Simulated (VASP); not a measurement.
# AlIr (Pm-3m) in VASP: a series of runs, part 2 of 2

VASP 6.6.1.

### Step 3. Relaxation of cell and atoms, LDA (relaxed under DFT LDA, scalar-relativistic, plane waves, PAW)

Input file INCAR:

```
SYSTEM = AlIr
ALGO     = Fast           ! electronic algorithm
EDIFF    = 1E-7           ! SCF threshold, eV
EDIFFG   = -0.001         ! ionic threshold
ENCUT    = 600            ! plane-wave cutoff, eV
IBRION   = 2              ! ionic algorithm
ISIF     = 3              ! what is computed and relaxed
ISMEAR   = 1              ! smearing method
LASPH    = .TRUE.         ! aspherical terms in the spheres
LCHARG   = .FALSE.        ! write CHGCAR
LREAL    = .FALSE.        ! projectors in reciprocal space
LWAVE    = .FALSE.        ! write WAVECAR
NELM     = 60             ! most SCF steps
NSW      = 80             ! ionic steps
PREC     = Accurate       ! precision mode
SIGMA    = 0.2            ! smearing width, eV
```

Input file KPOINTS:

```
k-points
0
G
  16 16 16
  0 0 0
```

Input file POSCAR:

```
AlIr
1.0
    2.9888042097      0.0000000000      0.0000000000
    0.0000000000      2.9888042097      0.0000000000
    0.0000000000      0.0000000000      2.9888042097
Al Ir
1 1
Direct
    0.0000000000      0.0000000000      0.0000000000
    0.5000000000      0.5000000000      0.5000000000
```

Potentials or basis: VASP PAW LDA potentials, release 64 (Al, Ir).

Run with:

```
$ cat potpaw_LDA.64/Al/POTCAR potpaw_LDA.64/Ir/POTCAR > POTCAR
$ mpirun -np 1 vasp_std > vasp.out
```

OUTCAR:

```text
SYSTEM = AlIr
   EDIFF = 1E-7
   EDIFFG = -0.001
   ENCUT = 600
   IBRION = 2
   ISIF = 3
   ISMEAR = 1
   LASPH = .TRUE.
   LREAL = .FALSE.
   NELM = 60
   NSW = 80
   PREC = Accurate

 ion  position               nearest neighbor table
   1  0.000  0.000  0.000-   2 2.59   2 2.59   2 2.59   2 2.59   2 2.59   2 2.59   2 2.59   2 2.59

   2  0.500  0.500  0.500-   1 2.59   1 2.59   1 2.59   1 2.59   1 2.59   1 2.59   1 2.59   1 2.59

  LATTYP: Found a simple cubic cell.
 ALAT       =     2.9888042097

  Lattice vectors:

 A1 = (   2.9888042097,   0.0000000000,   0.0000000000)
 A2 = (   0.0000000000,   2.9888042097,   0.0000000000)
 A3 = (   0.0000000000,   0.0000000000,   2.9888042097)

Analysis of symmetry for initial positions (statically):
=====================================================================
 Subroutine PRICEL returns:
 Original cell was already a primitive cell.

 Routine SETGRP: Setting up the symmetry group for a
 simple cubic supercell.

 Subroutine GETGRP returns: Found 48 space group operations
 (whereof 48 operations were pure point group operations)
 out of a pool of 48 trial point group operations.

The static configuration has the point symmetry O_h .

Analysis of symmetry for dynamics (positions and initial velocities):
=====================================================================
 Subroutine PRICEL returns:
 Original cell was already a primitive cell.

 Routine SETGRP: Setting up the symmetry group for a
 simple cubic supercell.

 Subroutine GETGRP returns: Found 48 space group operations
 (whereof 48 operations were pure point group operations)
 out of a pool of 48 trial point group operations.

The dynamic configuration has the point symmetry O_h .

 Subroutine INISYM returns: Found 48 space group operations
 (whereof 48 operations are pure point group operations),
 and found     1 'primitive' translations

----------------------------------------------------------------------------------------

                                     Primitive cell

  volume of cell :      26.6988

  direct lattice vectors                    reciprocal lattice vectors
     2.988804210  0.000000000  0.000000000     0.334581970  0.000000000  0.000000000
     0.000000000  2.988804210  0.000000000     0.000000000  0.334581970  0.000000000
     0.000000000  0.000000000  2.988804210     0.000000000  0.000000000  0.334581970

  length of vectors
     2.988804210  2.988804210  2.988804210     0.334581970  0.334581970  0.334581970

  position of ions in fractional coordinates (direct lattice)
     0.000000000  0.000000000  0.000000000
     0.500000000  0.500000000  0.500000000

  ion indices of the primitive-cell ions
   primitive index   ion index
                 1           1
                 2           2

----------------------------------------------------------------------------------------

 KPOINTS: k-points

Automatic generation of k-mesh.
 Grid dimensions read from file:
 generate k-points for:   16   16   16

 Generating k-lattice:

  Cartesian coordinates                     Fractional coordinates (reciprocal lattice)
[... 52 lines left out ...]
   ISTART =      0    job   : 0-new  1-cont  2-samecut
   ICHARG =      2    charge: 1-file 2-atom 10-const
   ISPIN  =      1    spin polarized calculation?
   LNONCOLLINEAR =      F non collinear calculations
   LSORBIT =      F    spin-orbit coupling
   LASPH  =      T    aspherical Exc in radial PAW
   ENCUT  =  600.0 eV  44.10 Ry    6.64 a.u.   5.97  5.97  5.97*2*pi/ulx,y,z
   NELM   =     60;   NELMIN=  2; NELMDL= -5     # of ELM steps
   EDIFF  = 0.1E-06   stopping-criterion for ELM
   LREAL  =      F    real-space projection
   EDIFFG = -.1E-02   stopping-criterion for IOM
   NSW    =     80    number of steps for IOM
   IBRION =      2    ionic relax: 0-MD 1-quasi-New 2-CG
   NFREE  =      1    steps in history (QN), initial steepest desc. (CG)
   ISIF   =      3    stress and relaxation
   ISYM   =      2    0-nonsym 1-usesym 2-fastsym
   POTIM  = 0.5000    time-step for ionic-motion
   TEBEG  =    0.0;   TEEND  =   0.0 temperature during run
   PSTRESS=    0.0 pullay stress
   NELECT =      12.0000    total number of electrons
   NUPDOWN=      -1.0000    fix difference up-down
   EMIN   =  10.00;   EMAX   =-10.00  energy-range for DOS
   EFERMI =   0.00;   METHOD = LEGACY
   ISMEAR =     1;   SIGMA  =   0.20  broadening in eV -4-tet -1-fermi 0-gaus
   EFERMI_NEDOS =   21; number of points for ismear=-14 and -15
   IALGO  =     68    algorithm
   IMIX   =      4    mixing-type and parameters
     AMIX     =   0.40;   BMIX     =  1.00
     AMIX_MAG =   1.60;   BMIX_MAG =  1.00
  volume/ion in A,a.u.               =      13.35        90.09
  Fermi-wavevector in a.u.,A,eV,Ry     =   1.254020  2.369754 21.396060  1.572566
  Thomas-Fermi vector in A             =   2.387845
   LORBIT       =      0    0 simple, 1 ext, 2 COOP (PROOUT), +10 PAW based schemes
   GGA     = CA    functional components
   LHFCALC =     F    Hartree Fock is set to
   AEXX    =    0.0000 exact exchange contribution
   IVDW    =     0    specifies the selected vdW correction
   LEPSILON=     F    determine dielectric tensor
   LRPA    =     F    only Hartree local field effects (RPA)
 conjugate gradient relaxation of ions
 non-spin polarized calculation
 RMM-DIIS sequential band-by-band and
 Methfessel and Paxton  Order N= 1 SIGMA  =   0.20
  energy-cutoff  :      600.00
  volume of cell :       26.70
 maximum number of plane-waves:       912
 NGX is ok and might be reduce to    24
   NGX = 11   NGY = 11   NGZ = 11

--------------------------------------- Ionic step        1  -------------------------------------------

 number of electron      12.0000000 magnetization

 Free energy of the ion-electron system (eV)
  ---------------------------------------------------
  ext. energy  EPLUGINS =         0.00000000
  ---------------------------------------------------
  free energy    TOTEN  =       -16.45235751 eV

  energy without entropy =      -16.45575695  energy(sigma->0) =      -16.45349066

------------------------ aborting loop because EDIFF is reached ----------------------------------------

  FORCE on cell =-STRESS in cart. coord.  units (eV):
  Direction    XX          YY          ZZ          XY          YZ          ZX
  --------------------------------------------------------------------------------------
  -------------------------------------------------------------------------------------
  Total       -0.6346279     -0.6346279     -0.6346279      0.0000000      0.0000000      0.0000000
  in kB      -38.0835404    -38.0835404    -38.0835404      0.0000000      0.0000000      0.0000000
  external PRESSURE =     -38.0835404 kB  Pullay stress =       0.0000000 kB
[... 167 lines left out ...]
--------------------------------------- Ionic step        6  -------------------------------------------

 number of electron      12.0000000 magnetization

 Free energy of the ion-electron system (eV)
  ---------------------------------------------------
  ext. energy  EPLUGINS =         0.00000000
  ---------------------------------------------------
  free energy    TOTEN  =       -16.45724990 eV

  energy without entropy =      -16.46076196  energy(sigma->0) =      -16.45842059

 E-fermi :  11.0727     XC(G=0): -12.9083

 val. band max:       11.0360786562   @ k =   0.5000   0.3750   0.0000
 cond. band min:      11.0777241001   @ k =   0.5000   0.3750   0.0625
 fundamental gap:      0.0416454439
 Fermi energy:        11.0726647357

 k-point     1 :       0.0000    0.0000    0.0000
  band No.  band energies     occupation
      1      -1.4215      2.00000
      2       4.9910      2.00000
      3       4.9910      2.00000
      4       9.1874      2.00000
      5       9.1874      2.00000
      6       9.1874      2.00000
      7      15.3121      0.00000
      8      15.3121      0.00000
      9      15.3121      0.00000
     10      21.0322      0.00000
[... 287 lines left out ...]
 k-point    24 :       0.5000    0.1250    0.0000
  band No.  band energies     occupation
      1       2.5849      2.00000
      2       3.5239      2.00000
      3       5.9788      2.00000
      4       7.2217      2.00000
      5       7.2591      2.00000
      6       9.1480      2.00000
      7      11.2822     -0.05877
      8      17.2419      0.00000
      9      18.4889      0.00000
     10      21.0575      0.00000

 [... further k-points ...]

------------------------ aborting loop because EDIFF is reached ----------------------------------------

  FORCE on cell =-STRESS in cart. coord.  units (eV):
  Direction    XX          YY          ZZ          XY          YZ          ZX
  --------------------------------------------------------------------------------------
  -------------------------------------------------------------------------------------
  Total        0.0013208      0.0013208      0.0013208      0.0000000     -0.0000000      0.0000000
  in kB        0.0804741      0.0804741      0.0804741      0.0000000     -0.0000000      0.0000000
  external PRESSURE =       0.0804741 kB  Pullay stress =       0.0000000 kB
[... 17 lines left out ...]
  FREE ENERGIE OF THE ION-ELECTRON SYSTEM (eV)
  ---------------------------------------------------
  free  energy   TOTEN  =       -16.4572498986 eV

  energy  without entropy=      -16.4607619590  energy(sigma->0) =      -16.45842059

 reached required accuracy - stopping structural energy minimisation
```

Run time: 90 s. Hardware: 1 thread of Intel Xeon Platinum 8259CL at 2.50GHz (Skylake/Cascade Lake), shared host; peak memory 0.2 GiB.

Results:

* Free energy: -16.4572 eV
* Relaxed volume: 13.15 Å³/atom
* Relaxed cell: a = 2.974 Å, b = 2.974 Å, c = 2.974 Å, α = 90.00°, β = 90.00°, γ = 90.00°
* Space group after relaxing (to 0.05 Å): Pm-3m (No. 221)
* Energy gained by relaxing: 2.4 meV/atom
* Ionic steps: 6
* Pressure after relaxing: 0.0 GPa
* Band gap on the k mesh: none (metal or under the smearing width)

Step by step:
```
step  energy change (eV)  largest force (eV/Å)  pressure (GPa)  volume (Å³)
   1              0.0000                0.0000           -3.81        26.70
   2              0.0162                0.0000            8.63        25.49
   3             -0.0049                0.0000           -0.05        26.30
   4             -0.0049                0.0000            0.04        26.29
   5             -0.0049                0.0000           -0.10        26.30
   6             -0.0049                0.0000            0.01        26.30
```

Final structure:
```
Al Ir
1.0
     2.97367    0.00000    0.00000
     0.00000    2.97367    0.00000
     0.00000    0.00000    2.97367
Al Ir
1 1
Direct
  0.00000 0.00000 0.00000
  0.50000 0.50000 0.50000
```

The run has no spin-orbit coupling, so splittings on Ir are missing.
